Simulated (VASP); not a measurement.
# Al16P16C (a cell with a defect) in VASP: further runs

Runs on Al16P16C (a cell with a defect). Level: PBE. Tasks: single point, relaxation of the atoms.

Everything below comes from runs of VASP 6.6.1. Logs are shortened: lines on timing, memory, paths and dates and some standing lists are left out, and cuts for length are marked.

## Step 1: The cell of the first run

The cell holds a defect, 33 atoms: a = 9.539 Å, b = 9.539 Å, c = 9.539 Å, α = 109.47°, β = 109.47°, γ = 109.47°.

## Step 2: Single point, PBE (with an interstitial atom, then relaxed in part)

INCAR

```
SYSTEM = Al16P16C
  PREC = Accurate
  ENCUT = 520
  EDIFF = 1E-6
  ISMEAR = 0
  SIGMA = 0.01
  LREAL = Auto
  LASPH = .TRUE.
  NELM = 120
  ALGO = Normal
  ISIF = 2
  LWAVE = .FALSE.
  LCHARG = .FALSE.
  GGA = PE
  NBANDS = 88
  GGA_COMPAT = .FALSE.
```

KPOINTS

```
regular mesh
0
G
  1 1 1
  0 0 0
```

POSCAR

```
Al16P16C
1.0
    5.5073398859      5.5073398859      5.5073398859
   -5.5073398859      5.5073398859     -5.5073398859
   -5.5073398859     -5.5073398859      5.5073398859
Al P C
16 16 1
Direct
    0.5047334112      0.7508611820      0.7508611820
    0.4991388180      0.5038722292      0.0000000000
    0.7461277708      0.4961277708      0.7452665888
    0.4825677778      0.2325677778      0.2325677778
    0.7538722292      0.2491388180      0.0000000000
    0.0008611820      0.2547334112      0.7508611820
    0.4991388180      0.0000000000      0.5038722292
    0.7538722292      0.0000000000      0.2491388180
    0.0174322222      0.0000000000      0.0000000000
    0.2500000000      0.0000000000      0.7674322222
    0.7461277708      0.7452665888      0.4961277708
    0.0008611820      0.7508611820      0.2547334112
    0.2500000000      0.7674322222      0.0000000000
   -0.0047334112      0.4961277708      0.4961277708
    0.2500000000      0.5038722292      0.2491388180
    0.2500000000      0.2491388180      0.5038722292
    0.7584104701      0.0000000000      0.0000000000
    0.7500000000      0.7500000000      0.2500000000
   -0.0082918277      0.7417081723      0.0000000000
    0.7415895299      0.4915895299      0.4915895299
    0.0000000000      0.5000000000      0.2500000000
    0.2500000000      0.5084104701      0.0000000000
    0.7500000000      0.2500000000      0.7500000000
    0.0000000000      0.2500000000      0.5000000000
    0.2500000000      0.2582918277      0.2582918277
    0.5082918277      0.2582918277      0.0000000000
   -0.0082918277      0.0000000000      0.7417081723
    0.2500000000      0.0000000000      0.5084104701
    0.5082918277      0.0000000000      0.2582918277
    0.2500000000      0.7417081723      0.7417081723
    0.5000000000      0.7500000000      0.5000000000
    0.5000000000      0.5000000000      0.7500000000
    0.2500000000      0.0000000000      0.0000000000
```

Potentials or basis: VASP PAW PBE potentials, release 64 (Al, P, C).

Started as:

```
> cat potpaw_PBE.64/Al/POTCAR potpaw_PBE.64/P/POTCAR potpaw_PBE.64/C/POTCAR > POTCAR
> mpirun -np 1 vasp_gam > vasp.out
```

OUTCAR:

```text
SYSTEM = Al16P16C
   PREC = Accurate
   ENCUT = 520
   EDIFF = 1E-6
   ISMEAR = 0
   LREAL = Auto
   LASPH = .TRUE.
   NELM = 120
   ISIF = 2
   GGA = PE

 ion  position               nearest neighbor table
   1  0.505  0.751  0.751-  30 2.37  31 2.38  32 2.38  17 2.39
   2  0.499  0.504  0.000-  26 2.37  18 2.38  32 2.38  22 2.39
   3  0.746  0.496  0.745-  19 2.37  23 2.38  32 2.38  20 2.39
   4  0.483  0.233  0.233-  33 2.22  26 2.39  29 2.39  25 2.39  20 2.47
   5  0.754  0.249  0.000-  26 2.37  23 2.38  21 2.38  17 2.39
   6  0.001  0.255  0.751-  27 2.37  24 2.38  23 2.38  22 2.39
   7  0.499  0.000  0.504-  29 2.37  23 2.38  31 2.38  28 2.39
   8  0.754  0.000  0.249-  29 2.37  18 2.38  24 2.38  17 2.39
   9  0.017  0.000  0.000-  33 2.22  25 2.39  27 2.39  19 2.39  17 2.47
  10  0.250  0.000  0.767-  33 2.22  27 2.39  30 2.39  26 2.39  28 2.47
  11  0.746  0.745  0.496-  27 2.37  18 2.38  31 2.38  20 2.39
  12  0.001  0.751  0.255-  19 2.37  18 2.38  21 2.38  28 2.39
  13  0.250  0.767  0.000-  33 2.22  29 2.39  30 2.39  19 2.39  22 2.47
  14  0.995  0.496  0.496-  30 2.37  24 2.38  21 2.38  20 2.39
  15  0.250  0.504  0.249-  25 2.37  21 2.38  31 2.38  22 2.39
  16  0.250  0.249  0.504-  25 2.37  24 2.38  32 2.38  28 2.39
  17  0.758  0.000  0.000-   1 2.39   5 2.39   8 2.39   9 2.47
  18  0.750  0.750  0.250-   2 2.38   8 2.38  11 2.38  12 2.38
  19  0.992  0.742  0.000-   3 2.37  12 2.37   9 2.39  13 2.39
[... 12 lines left out ...]
  32  0.500  0.500  0.750-   1 2.38   2 2.38   3 2.38  16 2.38
  33  0.250  0.000  0.000-   4 2.22   9 2.22  10 2.22  13 2.22

  LATTYP: Found a body centered cubic cell.
 ALAT       =    11.0146797718

  Lattice vectors:

 A1 = (   5.5073398859,   5.5073398859,   5.5073398859)
 A2 = (  -5.5073398859,   5.5073398859,  -5.5073398859)
 A3 = (  -5.5073398859,  -5.5073398859,   5.5073398859)

Analysis of symmetry for initial positions (statically):
=====================================================================
 Subroutine PRICEL returns:
 Original cell was already a primitive cell.

 Routine SETGRP: Setting up the symmetry group for a
 body centered cubic supercell.

 Subroutine GETGRP returns: Found 24 space group operations
 (whereof  6 operations were pure point group operations)
 out of a pool of 48 trial point group operations.

The static configuration has the point symmetry C_3v.
 The point group associated with its full space group is T_d .

Analysis of symmetry for dynamics (positions and initial velocities):
=====================================================================
 Subroutine PRICEL returns:
 Original cell was already a primitive cell.
[... 155 lines left out ...]
   POTIM  = 0.5000    time-step for ionic-motion
   TEBEG  =    0.0;   TEEND  =   0.0 temperature during run
   PSTRESS=    0.0 pullay stress
   NELECT =     132.0000    total number of electrons
   NUPDOWN=      -1.0000    fix difference up-down
   EMIN   =  10.00;   EMAX   =-10.00  energy-range for DOS
   EFERMI =   0.00;   METHOD = LEGACY
   ISMEAR =     0;   SIGMA  =   0.01  broadening in eV -4-tet -1-fermi 0-gaus
   EFERMI_NEDOS =   21; number of points for ismear=-14 and -15
   IALGO  =     38    algorithm
   IMIX   =      4    mixing-type and parameters
     AMIX     =   0.40;   BMIX     =  1.00
     AMIX_MAG =   1.60;   BMIX_MAG =  1.00
  volume/ion in A,a.u.               =      20.25       136.64
  Fermi-wavevector in a.u.,A,eV,Ry     =   0.953464  1.801786 12.368967  0.909093
  Thomas-Fermi vector in A             =   2.082121
   LORBIT       =      0    0 simple, 1 ext, 2 COOP (PROOUT), +10 PAW based schemes
   GGA     = PE    functional components
   LHFCALC =     F    Hartree Fock is set to
   AEXX    =    0.0000 exact exchange contribution
   IVDW    =     0    specifies the selected vdW correction
   LEPSILON=     F    determine dielectric tensor
   LRPA    =     F    only Hartree local field effects (RPA)
 non-spin polarized calculation
 Gauss-broadening in eV      SIGMA  =   0.01
  energy-cutoff  :      520.00
  volume of cell :      668.17
 maximum number of plane-waves:      8979
 NGX is ok and might be reduce to    70
   NGX = 35   NGY = 35   NGZ = 35

 number of electron     132.0000017 magnetization

 Free energy of the ion-electron system (eV)
  ---------------------------------------------------
  ext. energy  EPLUGINS =         0.00000000
  ---------------------------------------------------
  free energy    TOTEN  =      -166.30520993 eV

  energy without entropy =     -166.28978370  energy(sigma->0) =     -166.29749682

 E-fermi :   5.3815     XC(G=0):  -9.1722

 val. band max:        4.4491354733   @ k =   0.0000   0.0000   0.0000
 cond. band min:       5.3845261959   @ k =   0.0000   0.0000   0.0000
 fundamental gap:      0.9353907227
 Fermi energy:         5.3814805960

 k-point     1 :       0.0000    0.0000    0.0000
  band No.  band energies     occupation
      1      -7.2433      2.00000
      2      -6.2044      2.00000
      3      -5.4855      2.00000
      4      -5.4855      2.00000
      5      -5.4855      2.00000
      6      -5.4661      2.00000
[... 70 lines left out ...]
     77       8.1688      0.00000
     78       8.2141      0.00000
 [bands above 78 left out]

------------------------ aborting loop because EDIFF is reached ----------------------------------------

  FORCE on cell =-STRESS in cart. coord.  units (eV):
  Direction    XX          YY          ZZ          XY          YZ          ZX
  --------------------------------------------------------------------------------------
  -------------------------------------------------------------------------------------
  Total        3.8027471      3.8027471      3.8027471     -0.0000000     -0.0000000     -0.0000000
  in kB        9.1184789      9.1184789      9.1184789     -0.0000000     -0.0000000     -0.0000000
  external PRESSURE =       9.1184789 kB  Pullay stress =       0.0000000 kB

 VOLUME and BASIS-vectors are now :
 -----------------------------------------------------------------------------
  energy-cutoff  :      520.00
  volume of cell :      668.17
      direct lattice vectors                 reciprocal lattice vectors
     5.507339886  5.507339886  5.507339886     0.000000000  0.090787932  0.090787932
    -5.507339886  5.507339886 -5.507339886    -0.090787932  0.090787932  0.000000000
    -5.507339886 -5.507339886  5.507339886    -0.090787932  0.000000000  0.090787932

 POSITION                                       TOTAL-FORCE (eV/Angst)
 -----------------------------------------------------------------------------------
     -5.49076      2.77974      2.77974        -0.019930      0.001521      0.001521
     -0.02607      5.52392     -0.02607        -0.001521     -0.019930     -0.001521
     -2.72760      2.73709      5.48127         0.001521      0.019930     -0.001521
      0.09601      2.65766      2.65766        -0.019932      0.019932      0.019932
      2.77974      5.52392      2.77974         0.001521     -0.019930      0.001521
     -5.53341     -2.72760      2.73709        -0.001521      0.001521      0.019930
[... 25 lines left out ...]
     -4.13050      1.37683      4.13050         0.000000      0.000000     -0.000000
      1.37683      1.37683      1.37683         0.000000      0.000000     -0.000000
 -----------------------------------------------------------------------------------
    total drift:                                0.000000     -0.000001     -0.000000

  FREE ENERGIE OF THE ION-ELECTRON SYSTEM (eV)
  ---------------------------------------------------
  free  energy   TOTEN  =      -166.3052099335 eV

  energy  without entropy=     -166.2897837015  energy(sigma->0) =     -166.29749682
```

OSZICAR:

```text
N       E                     dE             d eps       ncg     rms          rms(c)
DAV:   1     0.719084151764E+03    0.71908E+03   -0.57510E+04   176   0.130E+03
DAV:   2    -0.954900388786E+02   -0.81457E+03   -0.76256E+03   240   0.213E+02
DAV:   3    -0.170297745519E+03   -0.74808E+02   -0.73897E+02   216   0.663E+01
DAV:   4    -0.172405379425E+03   -0.21076E+01   -0.20921E+01   208   0.132E+01
DAV:   5    -0.172464949800E+03   -0.59570E-01   -0.59344E-01   224   0.229E+00    0.179E+01
DAV:   6    -0.167026969370E+03    0.54380E+01   -0.11376E+01   200   0.852E+00    0.121E+01
DAV:   7    -0.166346079259E+03    0.68089E+00   -0.48416E+00   208   0.526E+00    0.692E+00
DAV:   8    -0.166306066193E+03    0.40013E-01   -0.11424E+00   192   0.250E+00    0.276E+00
DAV:   9    -0.166305947381E+03    0.11881E-03   -0.21364E-01   232   0.113E+00    0.608E-01
DAV:  10    -0.166302483058E+03    0.34643E-02   -0.33876E-02   208   0.498E-01    0.386E-01
DAV:  11    -0.166303906179E+03   -0.14231E-02   -0.55641E-03   208   0.173E-01    0.188E-01
DAV:  12    -0.166305135196E+03   -0.12290E-02   -0.17563E-03   200   0.118E-01    0.500E-02
DAV:  13    -0.166305204207E+03   -0.69011E-04   -0.13847E-04   224   0.320E-02    0.286E-02
DAV:  14    -0.166305210005E+03   -0.57986E-05   -0.31640E-05   208   0.140E-02    0.914E-03
DAV:  15    -0.166305209933E+03    0.71850E-07   -0.63351E-06   208   0.632E-03
   1 F= -.16630521E+03 E0= -.16629750E+03  d E =-.154262E-01
```

stdout:

```text
POSCAR found type information on POSCAR AlP C
 POSCAR found :  3 types and      33 ions
 scaLAPACK will be used
 LDA part: xc-table for (Slater+PW92), standard interpolation
 POSCAR, INCAR and KPOINTS ok, starting setup
 FFT: planning ... GRIDC
 FFT: planning ... GRID_SOFT
 FFT: planning ... GRID
 WAVECAR not read
 entering main loop
```

Wall time 4.7 min (1 thread of Intel Xeon Platinum 8375C at 2.90GHz (Ice Lake), shared host); peak memory 0.68 GiB.

What came out:

- Free energy: -166.3052 eV
- Pressure: 0.9 GPa
- Largest force: 0.035 eV/Å
- Band gap on the k mesh: zero (filled and empty bands touch)

Forces on the atoms (eV/Å):
```
Al  -0.020  0.002  0.002
Al  -0.002 -0.020 -0.002
Al   0.002  0.020 -0.002
Al  -0.020  0.020  0.020
Al   0.002 -0.020  0.002
Al  -0.002  0.002  0.020
Al  -0.002 -0.002 -0.020
Al   0.002  0.002 -0.020
Al  -0.020 -0.020 -0.020
Al   0.020  0.020 -0.020
Al   0.002 -0.002  0.020
Al  -0.002  0.020  0.002
Al   0.020 -0.020  0.020
Al  -0.020 -0.002 -0.002
Al   0.020  0.002 -0.002
Al   0.020 -0.002  0.002
P   -0.003 -0.003 -0.003
P    0.000  0.000  0.000
P    0.000  0.012  0.000
P   -0.003  0.003  0.003
P    0.000  0.000  0.000
P    0.003 -0.003  0.003
P    0.000  0.000  0.000
P    0.000  0.000  0.000
P    0.012  0.000  0.000
P    0.000 -0.012  0.000
P    0.000  0.000  0.012
P    0.003  0.003 -0.003
P    0.000  0.000 -0.012
P   -0.012  0.000  0.000
P    0.000  0.000  0.000
P    0.000  0.000  0.000
C    0.000  0.000  0.000
```

Levels at points of the mesh, in eV from the Fermi level:
```csv
k point,band 63,band 64,band 65,band 66,band 67,band 68
"(0.00, 0.00, 0.00)",-0.93,-0.93,-0.93,0.00,0.00,0.00
```

Caveat: the k points lie up to 0.81 Å⁻¹ apart, too coarse for converged energies, forces and pressures; the cell differs from its parent crystal (with an interstitial atom, then relaxed in part).

(Continued in part 2 of 2.)

The gap in the log of VASP goes by the Fermi energy; the results here count the filled bands.